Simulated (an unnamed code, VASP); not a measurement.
# TaC in two plane-wave programs

Aim: how closely do two programs agree when they are given the same cell, functional and k mesh? The structure shown is the end of the unnamed-code relaxation below.

Program: the unnamed code. Level of theory: plane waves, with VASP 6.6.1 beside it; PBEsol. Results are calculated unless marked as measured.

### Step 1. The structure

Symmetry: R-3m, No. 166, trigonal system. Conventional cell: a = 3.014 Å, b = 3.014 Å, c = 7.926 Å, α = 90.00°, β = 90.00°, γ = 120.00°. Nearest to C lie 6 Ta at 2.18 Å. Ta has 6 C at 2.18 Å nearest. Farther neighbours are not listed.

Coordinates:

```cif
data_structure
_symmetry_space_group_name_H-M 'P 1'
_symmetry_Int_Tables_number 1
_cell_length_a 3.1636
_cell_length_b 3.1636
_cell_length_c 3.1636
_cell_angle_alpha 56.888
_cell_angle_beta 56.888
_cell_angle_gamma 56.888
_cell_volume 20.78
loop_
_atom_site_label
_atom_site_type_symbol
_atom_site_fract_x
_atom_site_fract_y
_atom_site_fract_z
_atom_site_occupancy
C1 C 0.50000 0.50000 0.50000 1
Ta2 Ta 0.00000 0.00000 0.00000 1
```

### Step 2. The unnamed code: relaxation, PBEsol

The unnamed code runs on its PAW soft_1 files.

This run makes the geometry at which the two programs are then compared.

Input file input.yaml:

```yaml
crystal:
  lattice:
    - [0.092122389, 2.2230933441, 2.2230933441]
    - [2.2230933441, 0.092122389, 2.2230933441]
    - [2.2230933441, 2.2230933441, 0.092122389]
  atoms:
    - { symbol: C, position: [0.5, 0.5, 0.5] }
    - { symbol: Ta, position: [0.0, 0.0, 0.0] }
  conventional_axes: [[-1, 1, 0], [0, -1, 1], [1, 1, 1]]
kpoints:
  mp_grid: { grid: [16, 16, 16] }
hamiltonian:
  xc: pbesol
  pseudopotentials: { kind: paw, paw: { folder: soft_1 }, xc_functional: pbe }
scf:
  occupations: { method: methfessel_paxton, width: 0.2 }
output:
  forces: true
  stress: true
  eigenvalues: true
relax:
  adjacent_minimum: "off"
  f_tol: 0.001
  max_steps: 60
  cell: { stress_tol: 0.01, fix: [a, b, gamma] }
```

On the command line:

```console
$ dft run input.yaml --threads 4 --pin off --max-ram 10240MiB --backend cpu --events-out ev --progress --plain --runs-dir out
```

Numbers of over 12 decimals in the logs are rounded to 6 here.

The log of the run:

```text
Engine: dft, aarch64-unknown-linux-gnu
Pseudopotentials: kind: paw
Pseudopotential: C, paw, valence charge 4, recommended cutoff 420 eV (normal), soft_1/C.paw
Pseudopotential: Ta, paw, valence charge 13, recommended cutoff 420 eV (normal), soft_1/Ta.paw
Functional definition: PBEsol
  exchange = pbesol_x
  correlation = pbesol_c
Crystal: 2 atoms, lattice volume = 20.609 Å³
Basis set: ecut = 420 eV, 399 PW (Γ), exchange–correlation on 48×48×48 points (8 copies of the dense FFT grid, shifted against one another)
Bands: 13, of which v1, the nominal top of the filled ones, is band 9 counted from 1 (8 counted from 0)
Symmetry: 12 space group operations
Space group: R-3m (ITA 166), of the structure as read, at distance tolerance 2.7e-5 Å
k-points: 417 of 4096
Non-local potential: C, projectors of the file, l = 0: 2, l = 1: 2, l = 2: 1
Non-local potential: Ta, projectors of the file, l = 0: 3, l = 1: 2, l = 2: 2, l = 3: 1
PAW form: soft (Blöchl's): semilocal exchange-correlation on the pseudo side does not see the compensation charge
PAW frozen core: C, regenerated for the run's functional, and the local potential with it (the file was generated under x = pbe(κ = 0.804, μ = 0.219515), c = pbe(β = 0.066725))
PAW frozen core: Ta, regenerated for the run's functional, and the local potential with it (the file was generated under x = pbe(κ = 0.804, μ = 0.219515), c = pbe(β = 0.066725))
PAW one-centre angular grid: C, 110 points (default); XC on 64 Gauss nodes
PAW one-centre angular grid: Ta, 590 points (default); XC on 64 Gauss nodes
Initial density: superposition of atomic densities (chi_scale 0.1, normalization cell, long waves kept (reshape's long-wave potential 0.00 eV rms))
Initial wavefunctions: pseudopotential atomic-orbital guess
Functional: x = pbesol(κ = 0.804, μ = 0.123457), c = pbesol(β = 0.046)
SCF iter   1: F=—  HF=-10056.193711 eV  |F-HF|=—  |Δ(HF+E_count)|=         —  Δρ=1.10e-1  dr2=3.38e0  ethr=3.10e-3  ⟨swp⟩=5.0  Hψ=26338  notcnv=0
preconditioner: auto → none  [metal: Δε(μ)=0.024 eV  Ē_g=11.651 eV  σ=0.200 eV  W_gap=0.10  n_scr=8 (ndim 8)  ℏωp=24.5 eV  f_vac=0.000  D(μ)=0.58/eV (n_scr^D=0)  sad-step TF]
SCF iter   2: F=—  HF=-10055.744930 eV  |F-HF|=—  |Δ(HF+E_count)|=   4.49e-1  S|Δr|=    0.00e0  Δρ=7.67e-2  dr2=1.65e0  ethr=3.10e-3  ⟨swp⟩=1.9  Hψ=9588  notcnv=0  defer=102
SCF iter   3: F=—  HF=-10055.301115 eV  |F-HF|=—  |Δ(HF+E_count)|=   4.44e-1  S|Δr|=    0.00e0  Δρ=5.45e-3  dr2=4.96e-3  ethr=3.10e-3  ⟨swp⟩=2.1  Hψ=8968  notcnv=0  defer=102
SCF iter   4: F=—  HF=-10055.301014 eV  |F-HF|=—  |Δ(HF+E_count)|=   1.01e-4  S|Δr|=    0.00e0  Δρ=7.21e-4  dr2=4.21e-5  ethr=2.92e-5  ⟨swp⟩=1.3  Hψ=9013  notcnv=0  defer=107
SCF iter   5: F=—  HF=-10055.301082 eV  |F-HF|=—  |Δ(HF+E_count)|=   6.80e-5  S|Δr|=    0.00e0  Δρ=1.03e-4  dr2=1.03e-6  ethr=2.48e-7  ⟨swp⟩=2.4  Hψ=8396  notcnv=0  defer=107
SCF iter   6: F=-10055.301081 eV  HF=-10055.301081 eV  |F-HF|=3.92e-8  |Δ(HF+E_count)|=   2.50e-7  S|Δr|=    0.00e0  Δρ=1.76e-5  dr2=5.98e-8  ethr=5.88e-10  ⟨swp⟩=7.4  Hψ=26853  notcnv=0
SCF 1 converged in 6 iterations: F = -10055.301081 eV  dr2 = 5.98e-8
  greatest PAW one-centre occupation: 0.999 electrons in one spin orbital (limit 2), on the Ta atom at site 1 (counted from 0), in its partial waves of l = 0
relax step   1: F+E_penalty+E_count = -10055.30108146 eV  Δ(F+E_penalty+E_count) = +0.000e0 eV  max|allowed force component| = 1.367e-29 eV/Å  Δτ_max = 0.0000 Å  P = +23.578 GPa  Ω = 20.609 Å³  fix = [a, b, gamma]  reactions: a +32.607, b +32.607 GPa  (6 SCF iters, dr2 threshold 1.00e-7 eV, accepted)
[...]
relax step   4: F+E_penalty+E_count = -10055.30379893 eV  Δ(F+E_penalty+E_count) = -3.163e-6 eV  max|allowed force component| = 5.522e-30 eV/Å  Δτ_max = 0.0000 Å  P = +20.056 GPa  Ω = 20.781 Å³  energy of the carried Pulay correction = -2.251e-4 eV  fix = [a, b, gamma]  reactions: a +30.084, b +30.084 GPa  (3 SCF iters, dr2 threshold 1.10e-8 eV, accepted)
[...]
relax step   5: F+E_penalty+E_count = -10055.30403394 eV  Δ(F+E_penalty+E_count) = -2.350e-4 eV  max|allowed force component| = 4.470e-30 eV/Å  Δτ_max = 0.0000 Å  P = +20.069 GPa  Ω = 20.781 Å³  fix = [a, b, gamma]  reactions: a +30.091, b +30.091 GPa  stress off target by 2.52e-2 GPa on what of the cell is left free  SCF on the basis re-selected at this cell (its energy is not comparable with the rows above)  (5 SCF iters)
[...]
relax step   6: F+E_penalty+E_count = -10055.30403296 eV  Δ(F+E_penalty+E_count) = +9.791e-7 eV  max|allowed force component| = 1.998e-29 eV/Å  Δτ_max = 0.0000 Å  P = +20.053 GPa  Ω = 20.781 Å³  energy of the carried Pulay correction = -1.042e-6 eV  fix = [a, b, gamma]  reactions: a +30.079, b +30.079 GPa  (3 SCF iters, dr2 threshold 1.59e-9 eV, accepted)
[...]
relax step   7: F+E_penalty+E_count = -10055.30403363 eV  Δ(F+E_penalty+E_count) = -6.747e-7 eV  max|allowed force component| = 8.415e-30 eV/Å  Δτ_max = 0.0000 Å  P = +20.053 GPa  Ω = 20.781 Å³  fix = [a, b, gamma]  reactions: a +30.079, b +30.079 GPa  stress off target by 6.05e-5 GPa on what of the cell is left free  SCF on the basis re-selected at this cell (its energy is not comparable with the rows above)  (4 SCF iters)
basis re-selected at this cell: Δ(F+E_penalty+E_count) = -6.747e-7 eV, ΔP = -0.000 GPa vs the last step (what re-selecting the basis moved, of the pressure what is left beyond the Pulay correction that the steps carried, after the strain that the cell walked since its last selection, with what the two solves' SCF thresholds leave and, on support functions, any second-order correction that the steps lacked; it is no m [...]
SCF converged after 4 iterations
Stability not checked: this state was not tested for a lower state beside it, because cold or Methfessel-Paxton smearing, or corrected tetrahedra, fill the levels in a way that the test cannot read (fill_not_monotonic; see scf.lower_state_search)
Free energy (F): -10055.304034 eV
Harris-Foulkes:  -10055.304034 eV  (|F-HF|=3.64e-12)
Internal energy: -10055.303644 eV  (E = F + TS)
E sigma→0 (E₀):  -10055.303936 eV
Entropy (-TS):   -0.000390 eV (-0.195 meV/atom)
Fermi energy:    21.076772 eV
--- Per-component energies (eV) ---
  E_band       = -45.646521
  E_kinetic    = 485.153703
  E_local      = -509.424525  (includes V_loc(G=0)·N_el)
  E_nonlocal   = 15.457857
  E_hartree    = 185.742349
  E_xc         = -368.515094
  E_vxc        = -295.167436  (∫ρ·V_xc dr)
  E_paw        = -8277.783429  (= ΣΔE_a)
  E_vpaw       = -113.150924  (= ΣTr[D̂ρ^β])
  E_aug_tail   = 0.000109  (compensation charges beyond the density's cutoff)
  E_ewald      = -1586.169429
  E_core_change = 0.234813  (= ΣΔE_core)
  E_smearing   = -0.000390  (= −TS)
  E_closure    = 0.000000  (closes the sum)
  Σ components = -10055.304034   (vs F -10055.304034, Δ=0.00e0)
--- Forces (eV/Å), atoms counted from 1 ---
  atom   1  C     -0.00000000     0.00000000     0.00000000
  atom   2  Ta     0.00000000     0.00000000    -0.00000000
  max |Σ_I F_I| component: 8.41e-30 eV/Å
--- Stress (GPa, compression-positive) ---
       20.052620     -10.026340     -10.026340
      -10.026340      20.052620     -10.026340
      -10.026340     -10.026340      20.052620
  P = ⅓ Tr σ = 20.0526 GPa (200.526 kbar)
--- Band table (eV; the first three rows and the last of 417) ---
  k-point 0: bands = [... 5 lower, 18.8790, 19.9738, 19.9738, 20.2412, 20.8535, 20.8535, 21.9460, 21.9460]
  k-point 1: bands = [... 5 lower, 18.7697, 19.2398, 19.8165, 19.9410, 20.3088, 21.1153, 22.7934, 22.8937]
  k-point 2: bands = [... 5 lower, 18.0660, 18.1886, 18.8422, 19.8689, 20.5646, 21.4931, 24.2448, 24.3373]
  k-point 416: bands = [... 5 lower, 11.8631, 15.8180, 15.8180, 23.7530, 23.7530, 24.7082, 27.1120, 31.3157]
--- Relaxed structure (5 steps of the walk, 5 accepted, 2 SCFs on fresh bases) ---
  F+E_penalty+E_count = -10055.30403363 eV   max|allowed force component| = 8.415e-30 eV/Å   (the final SCF, on the basis selected at the relaxed cell)
  cell:  # Å, volume = 20.7814 Å³
    - [0.104808, 2.235779, 2.235779]
    - [2.235779, 0.104808, 2.235779]
    - [2.235779, 2.235779, 0.104808]
  atoms:
    - { symbol: C, position: [0.500000, 0.500000, 0.5] }
    - { symbol: Ta, position: [0, 0, 0] }
```

It took 14 s on 4 threads of Arm Neoverse V1, shared host; peak memory 0.43 GiB.

Reading the cycles: dr2 is the Hartree energy of the density residual (eV), the measure of convergence; HF is the Harris–Foulkes estimate of the energy, which meets the free energy F at convergence.

### Step 3. VASP: single point, PBEsol, pair 1

The same cell, functional, mesh and smearing now go to VASP, with its own data sets.

Lines of VASP's logs that name or quote its potential files are left out.

Input file INCAR:

```
SYSTEM = TaC
PREC = Accurate
ENCUT = 600
EDIFF = 1E-06
NELM = 120
ISMEAR = 1
SIGMA = 0.2
LREAL = .FALSE.
ALGO = Normal
GGA = PS
NBANDS = 13
LASPH = .TRUE.
LORBIT = 11
LWAVE = .FALSE.
LCHARG = .FALSE.
ISIF = 2
GGA_COMPAT = .FALSE.
KPAR = 2
```

Input file POSCAR:

```
TaC
1.0
    0.1048077698      2.2357787249      2.2357787249
    2.2357787249      0.1048077698      2.2357787249
    2.2357787249      2.2357787249      0.1048077698
C Ta
1 1
Direct
    0.5000000000      0.5000000000      0.5000000000
    0.0000000000      0.0000000000      0.0000000000
```

Input file KPOINTS:

```
Automatic mesh
0
Gamma
16 16 16
0 0 0
```

PAW data sets: C and Ta_pv (PBE family, release 64).

On the command line:

```console
$ mpirun -np 2 vasp_std
```

The log of the run:

```text
[banner, memory and clock lines left out]
running    2 mpi-ranks, on    1 nodes
 distrk:  each k-point on    1 cores,    2 groups
 distr:  one band on    1 cores,    1 groups

 POSCAR found type information on POSCAR C Ta
 POSCAR found :  2 types and       2 ions
|                                                                             |
|               ----> ADVICE to this user running VASP <----                  |
|                                                                             |
|     You enforced a specific xc type in the INCAR file but a different       |
|     [... a line on the potential file left out ...]
|     I HOPE YOU KNOW WHAT YOU ARE DOING!                                     |
|                                                                             |

 LDA part: xc-table for (Slater+PW92), standard interpolation
 POSCAR, INCAR and KPOINTS ok, starting setup
 FFT: planning ... GRIDC
 FFT: planning ... GRID_SOFT
 FFT: planning ... GRID
 WAVECAR not read
 entering main loop
       N       E                     dE             d eps       ncg     rms          rms(c)
DAV:   1     0.880633484741E+02    0.88063E+02   -0.86830E+03 10842   0.127E+03
DAV:   2    -0.235918966519E+02   -0.11166E+03   -0.10678E+03 12993   0.324E+02
DAV:   3    -0.265826390738E+02   -0.29907E+01   -0.29555E+01 13330   0.471E+01
DAV:   4    -0.266032562039E+02   -0.20617E-01   -0.20591E-01 12088   0.414E+00
DAV:   5    -0.266033771278E+02   -0.12092E-03   -0.12092E-03 13215   0.297E-01    0.278E+01
DAV:   6    -0.234273765645E+02    0.31760E+01   -0.79697E+00 12715   0.262E+01    0.107E+01
DAV:   7    -0.233935405223E+02    0.33836E-01   -0.40419E-01 12502   0.501E+00    0.667E+00
DAV:   8    -0.233654583643E+02    0.28082E-01   -0.82559E-02 12987   0.215E+00    0.112E+00
DAV:   9    -0.233612082130E+02    0.42502E-02   -0.11243E-02 12672   0.692E-01    0.108E-01
DAV:  10    -0.233611863355E+02    0.21878E-04   -0.63657E-04 13248   0.312E-01    0.417E-02
DAV:  11    -0.233611549097E+02    0.31426E-04   -0.56287E-05 13025   0.763E-02    0.868E-03
DAV:  12    -0.233611546230E+02    0.28675E-06   -0.72100E-06 12952   0.244E-02
   1 F= -.23361155E+02 E0= -.23360973E+02  d E =-.543918E-03
```

Hardware: 2 MPI ranks of Intel Xeon Platinum 8488C (Sapphire Rapids), shared host.

OUTCAR, selected parts (step 3):

```text
ion  position               nearest neighbor table
   1  0.500  0.500  0.500-   2 2.18   2 2.18   2 2.18   2 2.18   2 2.18   2 2.18
   2  0.000  0.000  0.000-   1 2.18   1 2.18   1 2.18   1 2.18   1 2.18   1 2.18

  LATTYP: Found a trigonal (rhomboedric) cell.
 ALAT       =     3.1636051716
 COS(alpha) =     0.5462773007

 Subroutine GETGRP returns: Found 12 space group operations
 (whereof 12 operations were pure point group operations)

The static configuration has the point symmetry D_3d.

 Found    417 irreducible k-points:

   k-points           NKPTS =    417   k-points in BZ     NKDIM =    417   number of bands    NBANDS=     13

   dimension x,y,z NGX =    28 NGY =   28 NGZ =   28
   dimension x,y,z NGXF=    56 NGYF=   56 NGZF=   56

   ENCUT  =  600.0 eV  44.10 Ry    6.64 a.u.   6.32  6.32  6.32*2*pi/ulx,y,z

   NELECT =      15.0000    total number of electrons

 k-points in reciprocal lattice and weights: Automatic mesh
   0.00000000  0.00000000  0.00000000       0.000
   0.06250000 -0.00000000 -0.00000000       0.001
   0.12500000 -0.00000000 -0.00000000       0.001
   0.18750000  0.00000000 -0.00000000       0.001
   0.25000000 -0.00000000 -0.00000000       0.001
   0.31250000  0.00000000 -0.00000000       0.001
   0.37500000  0.00000000 -0.00000000       0.001
   0.43750000 -0.00000000 -0.00000000       0.001
   0.50000000 -0.00000000 -0.00000000       0.001
[...]
-0.43750000  0.50000000  0.43750000       0.001
   0.50000000  0.50000000  0.50000000       0.000

 average (electrostatic) potential at core
       1 -46.2613       2 -34.1609

 E-fermi :   8.8351

 k-point     1 :       0.0000    0.0000    0.0000
  band No.  band energies     occupation
    ...
      6       7.7169      2.00000
      7       7.7169      2.00000
      8       8.0284      2.00000
      9       8.6428      2.04125
     10       8.6428      2.04125
     11       9.6828     -0.00000
     12       9.6828     -0.00000
     13      16.3446      0.00000

 k-point     2 :       0.0625   -0.0000   -0.0000
  band No.  band energies     occupation
    ...
      6       6.9967      2.00000
      7       7.5735      2.00000
      8       7.7049      2.00000
      9       8.0638      2.00000
     10       8.8935      0.52827
     11      10.5477     -0.00000
     12      10.6519     -0.00000
     13      16.5689      0.00000

 k-point     3 :       0.1250   -0.0000   -0.0000
  band No.  band energies     occupation
    ...
      5       5.8219      2.00000
      6       5.9440      2.00000
      7       6.6014      2.00000
      8       7.6201      2.00000
      9       8.3100      2.00130
     10       9.2692     -0.00887
     11      12.0103     -0.00000
     12      12.1057     -0.00000
     13      17.1503      0.00000

  Total        2.7317070      2.7317070      2.7317070     -1.2982733     -1.2982733     -1.2982733
  in kB      210.6051406    210.6051406    210.6051406   -100.0923729   -100.0923729   -100.0923729
  external PRESSURE =     210.6051406 kB  Pullay stress =       0.0000000 kB

  energy-cutoff  :      600.00
  volume of cell :       20.78
      direct lattice vectors                 reciprocal lattice vectors
     0.104807770  2.235778725  2.235778725    -0.240008426  0.229261227  0.229261227
     2.235778725  0.104807770  2.235778725     0.229261227 -0.240008426  0.229261227
     2.235778725  2.235778725  0.104807770     0.229261227  0.229261227 -0.240008426

 POSITION                                       TOTAL-FORCE (eV/Angst)
 -----------------------------------------------------------------------------------
      2.28818      2.28818      2.28818         0.000000      0.000000     -0.000000
      0.00000      0.00000      0.00000        -0.000000     -0.000000      0.000000
 -----------------------------------------------------------------------------------
    total drift:                                0.000000      0.000000      0.000000

  FREE ENERGIE OF THE ION-ELECTRON SYSTEM (eV)
  ---------------------------------------------------
  free  energy   TOTEN  =       -23.3611546230 eV

  energy  without entropy=      -23.3606107049  energy(sigma->0) =      -23.36097332

 total charge
# of ion       s       p       d       tot
------------------------------------------
    1        0.868   1.617   0.000   2.485
    2        0.320   6.313   2.498   9.132
--------------------------------------------------
tot          1.188   7.930   2.498  11.617

[... 3 further parts left out ...]
```

The run ends at a pressure of 21.06 GPa.

### Step 4. Differences

Known differences besides the potentials themselves: the data sets hold 17 valence electrons in the unnamed code (on its PAW soft_1 files) and 15 in VASP; the cutoff is 420 eV in the unnamed code and 600 eV in VASP; the unnamed code makes its cores anew for this functional, VASP keeps those of its PBE data sets; the unnamed code's pressure holds a Pulay correction, VASP's none. Total energies have different zeros and are not compared.

Both answers:

```csv
quantity,unnamed code,VASP,difference
pressure (GPa),20.05,21.06,-1.01
```

### Step 5. The unnamed code: relaxation, PBEsol

This run makes the geometry at which the two programs are then compared. The cell compared in this pair holds 21.04 Å³, against 20.78 Å³ for the pair before.

The structure compared here is the end of the unnamed-code relaxation.

Changes to input.yaml since step 2:

```diff
@@ -2,5 +2,5 @@
   lattice:
-    - [0.092122389, 2.2230933441, 2.2230933441]
-    - [2.2230933441, 0.092122389, 2.2230933441]
-    - [2.2230933441, 2.2230933441, 0.092122389]
+    - [0.0656013501, 2.2187699193, 2.2187699193]
+    - [2.2187699193, 0.0656013501, 2.2187699193]
+    - [2.2187699193, 2.2187699193, 0.0656013501]
   atoms:
```

On the command line:

```console
$ dft run input.yaml --threads 4 --pin off --max-ram 10240MiB --backend cpu --events-out ev --progress --plain --runs-dir out
```

The log of the run:

```text
[...]
Crystal: 2 atoms, lattice volume = 20.877 Å³
Basis set: ecut = 420 eV, 399 PW (Γ), exchange–correlation on 48×48×48 points (8 copies of the dense FFT grid, shifted against one another)
Bands: 13, of which v1, the nominal top of the filled ones, is band 9 counted from 1 (8 counted from 0)
Symmetry: 12 space group operations
[...]
k-points: 417 of 4096
[...]
k-point 416: bands = [... 5 lower, 11.6889, 15.4634, 15.4634, 23.5125, 23.5125, 24.5029, 26.6576, 31.0486]
--- Relaxed structure (5 steps of the walk, 5 accepted, 2 SCFs on fresh bases) ---
[...]
cell:  # Å, volume = 21.0402 Å³
    - [0.077324, 2.230493, 2.230493]
    - [2.230493, 0.077324, 2.230493]
    - [2.230493, 2.230493, 0.077324]
  atoms:
    - { symbol: C, position: [0.5, 0.5, 0.500000] }
    - { symbol: Ta, position: [0, 0, 0] }
[key lines of the parts left out:]
SCF converged after 4 iterations
Free energy (F): -10055.374605 eV
Fermi energy:    20.811158 eV
P = ⅓ Tr σ = 14.7637 GPa (147.637 kbar)
```

The job ended after 14 s (4 threads of Arm Neoverse V1, shared host; peak memory 0.47 GiB).

(Part 1 of 2 ends here.)

[Lines on the potential files, build, host, timing and source positions are cut from VASP's logs without a mark.]

[Logs are printed without paths, hosts, clocks, repeated set-up lines and the standing remarks that a program may print on its own settings, such as how far it seeks lower states.]

[Hosts, paths, dates, database ids (printed as entryN), source tags and the programs' standing remarks are cut or masked in the printed files.]

[VASP runs that did not converge can be left out without a line of their own.]
